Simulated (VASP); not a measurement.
# Mg5Zn (P-6m2) in VASP: single point with PBEsol

Aim: the single point of Mg5Zn with PBEsol.

Program: VASP 6.6.1. These are calculated values, not measurements. Logs are shortened: lines on timing, memory, paths and dates and some standing lists are left out, and cuts for length are marked.

## (1) The cell of the first run

The structure is hexagonal, space group P-6m2 (No. 187). Conventional cell: a = 3.111 Å, b = 3.111 Å, c = 15.360 Å, α = 90.00°, β = 90.00°, γ = 120.00°. Mg (site symmetry 3m) has 3 Zn at 2.92 Å and 9 Mg at 3.11 to 3.26 Å within 3.8 Å. Mg (site symmetry 3m) has 12 Mg at 3.11 to 3.26 Å within 4.1 Å. Within 4.1 Å of Mg (site symmetry -6m2) lie 12 Mg at 3.11 to 3.21 Å. Zn (site symmetry -6m2) has 6 Mg at 2.92 Å and 6 Zn at 3.11 Å within 3.8 Å.

## (2) Single point, PBEsol

The input, INCAR:

```
  PREC = Accurate
  ENCUT = 520
  EDIFF = 1E-6
  ISMEAR = 1
  SIGMA = 0.02
  LREAL = F
  LASPH = T
  NELM = 60
  ALGO = Normal
  ISIF = 2
  LWAVE = F
  LCHARG = F
  GGA = PS
  NBANDS = 20
```

The input, KPOINTS:

```
regular mesh
0
Gamma
  9 9 2
```

The input, POSCAR:

```
Mg5Zn
1.0
    3.1109000000      0.0000000000      0.0000000000
   -1.5554500000      2.6941200000      0.0000000000
    0.0000000000      0.0000000000     15.3604500000
Mg Zn
5 1
Direct
    0.0000000000      0.0000000000      0.8502900000
    0.6666666667      0.3333333333      0.6734200000
    0.0000000000      0.0000000000      0.5000000000
    0.6666666667      0.3333333333      0.3265800000
    0.0000000000      0.0000000000      0.1497100000
    0.6666666667      0.3333333333      0.0000000000
```

Potentials or basis: VASP PAW PBE potentials, release 64 (Mg, Zn).

Run with:

```console
$ cat potpaw_PBE.64/Mg/POTCAR potpaw_PBE.64/Zn/POTCAR > POTCAR
$ mpirun -np 1 vasp_std > vasp.out
```

OUTCAR:

```text
PREC = Accurate
   ENCUT = 520
   EDIFF = 1E-6
   ISMEAR = 1
   LREAL = F
   LASPH = T
   NELM = 60
   ISIF = 2
   GGA = PS

 ion  position               nearest neighbor table
   1  0.000  0.000  0.850-   6 2.92   6 2.92   6 2.92   2 3.26   2 3.26   2 3.26
   2  0.667  0.333  0.673-   3 3.21   3 3.21   3 3.21   1 3.26   1 3.26   1 3.26
   3  0.000  0.000  0.500-   2 3.21   4 3.21   2 3.21   4 3.21   2 3.21   4 3.21
   4  0.667  0.333  0.327-   3 3.21   3 3.21   3 3.21   5 3.26   5 3.26   5 3.26
   5  0.000  0.000  0.150-   6 2.92   6 2.92   6 2.92   4 3.26   4 3.26   4 3.26
   6  0.667  0.333  0.000-   1 2.92   5 2.92   1 2.92   5 2.92   1 2.92   5 2.92

  LATTYP: Found a hexagonal cell.
 ALAT       =     3.1109000000
 C/A-ratio  =     4.9376225530

  Lattice vectors:

 A1 = (   3.1109000000,   0.0000000000,   0.0000000000)
 A2 = (  -1.5554500000,   2.6941200000,   0.0000000000)
 A3 = (   0.0000000000,   0.0000000000,  15.3604500000)

Analysis of symmetry for initial positions (statically):
=====================================================================
 Subroutine PRICEL returns:
 Original cell was already a primitive cell.

 Routine SETGRP: Setting up the symmetry group for a
 hexagonal supercell.

 Subroutine GETGRP returns: Found 12 space group operations
 (whereof 12 operations were pure point group operations)
 out of a pool of 24 trial point group operations.

The static configuration has the point symmetry D_3h.

Analysis of symmetry for dynamics (positions and initial velocities):
=====================================================================
 Subroutine PRICEL returns:
 Original cell was already a primitive cell.

 Routine SETGRP: Setting up the symmetry group for a
 hexagonal supercell.

 Subroutine GETGRP returns: Found 12 space group operations
 (whereof 12 operations were pure point group operations)
 out of a pool of 24 trial point group operations.

The dynamic configuration has the point symmetry D_3h.

 Subroutine INISYM returns: Found 12 space group operations
 (whereof 12 operations are pure point group operations),
 and found     1 'primitive' translations

----------------------------------------------------------------------------------------

                                     Primitive cell

  volume of cell :     128.7380

  direct lattice vectors                    reciprocal lattice vectors
     3.110900000  0.000000000  0.000000000     0.321450384  0.185589358  0.000000000
    -1.555450000  2.694120000  0.000000000     0.000000000  0.371178715  0.000000000
     0.000000000  0.000000000 15.360450000     0.000000000  0.000000000  0.065102259

  length of vectors
     3.110900000  3.110901361 15.360450000     0.371178877  0.371178715  0.065102259

  position of ions in fractional coordinates (direct lattice)
     0.000000000  0.000000000  0.850290000
     0.666666667  0.333333333  0.673420000
     0.000000000  0.000000000  0.500000000
     0.666666667  0.333333333  0.326580000
     0.000000000  0.000000000  0.149710000
     0.666666667  0.333333333  0.000000000

  ion indices of the primitive-cell ions
   primitive index   ion index
                 1           1
                 2           2
                 3           3
                 4           4
                 5           5
                 6           6

----------------------------------------------------------------------------------------

 KPOINTS: regular mesh

Automatic generation of k-mesh.
 Grid dimensions read from file:
 generate k-points for:    9    9    2

 Generating k-lattice:

  Cartesian coordinates                     Fractional coordinates (reciprocal lattice)
     0.035716709  0.020621040  0.000000000     0.111111111  0.000000000  0.000000000
     0.000000000  0.041242079  0.000000000     0.000000000  0.111111111  0.000000000
     0.000000000  0.000000000  0.032551130     0.000000000  0.000000000  0.500000000

  Length of vectors
     0.041242097  0.041242079  0.032551130

  Shift w.r.t. Gamma in fractional coordinates (k-lattice)
     0.000000000  0.000000000  0.000000000

 Subroutine IBZKPT returns following result:
 ===========================================

 Found     24 irreducible k-points:

 Following reciprocal coordinates:
            Coordinates               Weight
  0.000000  0.000000  0.000000      1.000000
  0.111111  0.000000  0.000000      6.000000
  0.222222  0.000000  0.000000      6.000000
  0.333333  0.000000  0.000000      6.000000
  0.444444  0.000000  0.000000      6.000000
  0.111111  0.111111  0.000000      6.000000
[... 16 lines left out ...]
  0.333333  0.222222  0.500000     12.000000
  0.333333  0.333333  0.500000      2.000000
   k-points           NKPTS =     24   k-points in BZ     NKDIM =     24   number of bands    NBANDS=     20
   number of dos      NEDOS =    301   number of ions     NIONS =      6
   total plane-waves  NPLWV =  69120
   dimension x,y,z NGX =    24 NGY =   24 NGZ =  120
   dimension x,y,z NGXF=    48 NGYF=   48 NGZF=  240
   ions per type =               5   1
   NGX,Y,Z   is equivalent  to a cutoff of  12.83, 12.83, 12.99 a.u.
   NGXF,Y,Z  is equivalent  to a cutoff of  25.65, 25.65, 25.98 a.u.
 SYSTEM =  unknown system
   PREC   = accura    normal or accurate (medium, high low for compatibility)
   ISTART =      0    job   : 0-new  1-cont  2-samecut
   ICHARG =      2    charge: 1-file 2-atom 10-const
   ISPIN  =      1    spin polarized calculation?
   LNONCOLLINEAR =      F non collinear calculations
   LSORBIT =      F    spin-orbit coupling
   LASPH  =      T    aspherical Exc in radial PAW
   ENCUT  =  520.0 eV  38.22 Ry    6.18 a.u.   5.78  5.78 28.56*2*pi/ulx,y,z
   NELM   =     60;   NELMIN=  2; NELMDL= -5     # of ELM steps
   EDIFF  = 0.1E-05   stopping-criterion for ELM
   LREAL  =      F    real-space projection
   EDIFFG = 0.1E-04   stopping-criterion for IOM
   NSW    =      0    number of steps for IOM
   IBRION =     -1    ionic relax: 0-MD 1-quasi-New 2-CG
   NFREE  =      0    steps in history (QN), initial steepest desc. (CG)
   ISIF   =      2    stress and relaxation
   ISYM   =      2    0-nonsym 1-usesym 2-fastsym
   POTIM  = 0.5000    time-step for ionic-motion
   TEBEG  =    0.0;   TEEND  =   0.0 temperature during run
   PSTRESS=    0.0 pullay stress
   NELECT =      22.0000    total number of electrons
   NUPDOWN=      -1.0000    fix difference up-down
   EMIN   =  10.00;   EMAX   =-10.00  energy-range for DOS
   EFERMI =   0.00;   METHOD = LEGACY
   ISMEAR =     1;   SIGMA  =   0.02  broadening in eV -4-tet -1-fermi 0-gaus
   EFERMI_NEDOS =   21; number of points for ismear=-14 and -15
   IALGO  =     38    algorithm
   IMIX   =      4    mixing-type and parameters
     AMIX     =   0.40;   BMIX     =  1.00
     AMIX_MAG =   1.60;   BMIX_MAG =  1.00
  volume/ion in A,a.u.               =      21.46       144.79
  Fermi-wavevector in a.u.,A,eV,Ry     =   0.908476  1.716771 11.229276  0.825328
  Thomas-Fermi vector in A             =   2.032407
   LORBIT       =      0    0 simple, 1 ext, 2 COOP (PROOUT), +10 PAW based schemes
   GGA     = PS    functional components
   LHFCALC =     F    Hartree Fock is set to
   AEXX    =    0.0000 exact exchange contribution
   IVDW    =     0    specifies the selected vdW correction
   LEPSILON=     F    determine dielectric tensor
   LRPA    =     F    only Hartree local field effects (RPA)
 non-spin polarized calculation
 Methfessel and Paxton  Order N= 1 SIGMA  =   0.02
  energy-cutoff  :      520.00
  volume of cell :      128.74
 maximum number of plane-waves:      3488
 NGX is ok and might be reduce to    24
   NGX = 11   NGY = 11   NGZ = 57

 number of electron      21.9999989 magnetization

 Free energy of the ion-electron system (eV)
  ---------------------------------------------------
  ext. energy  EPLUGINS =         0.00000000
  ---------------------------------------------------
  free energy    TOTEN  =       -10.07398565 eV

  energy without entropy =      -10.07354626  energy(sigma->0) =      -10.07383919

 E-fermi :   2.5501     XC(G=0):  -8.9503

 val. band max:        2.5501012164   @ k =   0.3333   0.3333   0.0000
 cond. band min:       2.5958494538   @ k =   0.3333   0.3333   0.0000
 fundamental gap:      0.0457482374
 Fermi energy:         2.5501180464

 k-point     1 :       0.0000    0.0000    0.0000
  band No.  band energies     occupation
      1      -5.2356      2.00000
      2      -4.6958      2.00000
      3      -4.5012      2.00000
      4      -4.5012      2.00000
      5      -4.3527      2.00000
      6      -4.3527      2.00000
[... 12 lines left out ...]
     19      14.4634      0.00000
     20      14.4635      0.00000

 k-point     2 :       0.1111    0.0000    0.0000
  band No.  band energies     occupation
      1      -4.9798      2.00000
      2      -4.6594      2.00000
      3      -4.5130      2.00000
      4      -4.4652      2.00000
      5      -4.4161      2.00000
      6      -4.3594      2.00000
[... 12 lines left out ...]
     19      11.7729      0.00000
     20      12.4142      0.00000

 k-point     3 :       0.2222    0.0000    0.0000
  band No.  band energies     occupation
      1      -4.6628      2.00000
      2      -4.5588      2.00000
      3      -4.5278      2.00000
      4      -4.3764      2.00000
      5      -4.3724      2.00000
      6      -4.1136      2.00000
[... 12 lines left out ...]
     19       9.7720      0.00000
     20      11.0431      0.00000

 k-point     4 :       0.3333    0.0000    0.0000
  band No.  band energies     occupation
      1      -4.7108      2.00000
      2      -4.6236      2.00000
      3      -4.4898      2.00000
      4      -4.3957      2.00000
      5      -4.2633      2.00000
      6      -2.8063      2.00000
[... 429 lines left out ...]
 k-point    23 :       0.3333    0.2222    0.5000
  band No.  band energies     occupation
      1      -4.6263      2.00000
      2      -4.5907      2.00000
      3      -4.4903      2.00000
      4      -4.4470      2.00000
      5      -4.3391      2.00000
      6      -0.2301      2.00000
[... 12 lines left out ...]
     19       6.0582      0.00000
     20       6.2569      0.00000

 k-point    24 :       0.3333    0.3333    0.5000
  band No.  band energies     occupation
      1      -4.5729      2.00000
      2      -4.5613      2.00000
      3      -4.4773      2.00000
      4      -4.4430      2.00000
      5      -4.4405      2.00000
      6       1.1555      2.00000
[... 12 lines left out ...]
     19       5.7769      0.00000
     20       5.8623      0.00000

------------------------ aborting loop because EDIFF is reached ----------------------------------------

  FORCE on cell =-STRESS in cart. coord.  units (eV):
  Direction    XX          YY          ZZ          XY          YZ          ZX
  --------------------------------------------------------------------------------------
  -------------------------------------------------------------------------------------
  Total       -0.1870410     -0.1870412     -2.2186627      0.0000000      0.0000000      0.0000000
  in kB       -2.3277723     -2.3277750    -27.6118145      0.0000000      0.0000000      0.0000000
  external PRESSURE =     -10.7557872 kB  Pullay stress =       0.0000000 kB

 VOLUME and BASIS-vectors are now :
 -----------------------------------------------------------------------------
  energy-cutoff  :      520.00
  volume of cell :      128.74
      direct lattice vectors                 reciprocal lattice vectors
     3.110900000  0.000000000  0.000000000     0.321450384  0.185589358  0.000000000
    -1.555450000  2.694120000  0.000000000     0.000000000  0.371178715  0.000000000
     0.000000000  0.000000000 15.360450000     0.000000000  0.000000000  0.065102259

 POSITION                                       TOTAL-FORCE (eV/Angst)
 -----------------------------------------------------------------------------------
      0.00000      0.00000     13.06084         0.000000      0.000000      0.081001
      1.55545      0.89804     10.34403         0.000000      0.000000      0.056854
      0.00000      0.00000      7.68023         0.000000      0.000000      0.000000
      1.55545      0.89804      5.01642         0.000000      0.000000     -0.056854
      0.00000      0.00000      2.29961         0.000000      0.000000     -0.081001
      1.55545      0.89804      0.00000        -0.000000      0.000000      0.000000
 -----------------------------------------------------------------------------------
    total drift:                               -0.000000      0.000008      0.000000

  FREE ENERGIE OF THE ION-ELECTRON SYSTEM (eV)
  ---------------------------------------------------
  free  energy   TOTEN  =       -10.0739856524 eV

  energy  without entropy=      -10.0735462602  energy(sigma->0) =      -10.07383919
```

Run time: 36 s. Hardware: 1 thread of Intel Xeon 6975P-C (Granite Rapids), shared host; peak memory 0.27 GiB.

Results:

* Free energy: -10.0740 eV
* Pressure: -1.1 GPa
* Largest force: 0.081 eV/Å
* Band gap on the k mesh: zero (band 11 reaches 3.68 eV, above the bottom of band 12 at 1.21 eV)

Forces in eV/Å, atoms in the order of the input:
```
Mg   0.000  0.000  0.081
Mg   0.000  0.000  0.057
Mg   0.000  0.000  0.000
Mg   0.000  0.000 -0.057
Mg   0.000  0.000 -0.081
Zn   0.000  0.000  0.000
```

Stress tensor (GPa, compression positive):
```
-0.23  0.00  0.00
 0.00 -0.23  0.00
 0.00  0.00 -2.76
```

Levels at points of the mesh, in eV from the Fermi level:
| k point | band 8 | band 9 | band 10 | band 11 | band 12 | band 13 | band 14 | band 15 |
| --- | --- | --- | --- | --- | --- | --- | --- | --- |
| (0.00, 0.00, 0.00) | -6.36 | -4.66 | -4.65 | -1.76 | -1.34 | 2.52 | 2.90 | 7.71 |
| (0.00, 0.00, 0.50) | -5.81 | -5.67 | -3.29 | -3.23 | 0.29 | 0.60 | 5.02 | 5.42 |

Caveat: the PAW data sets were made with another functional, which shifts forces and pressure a little.
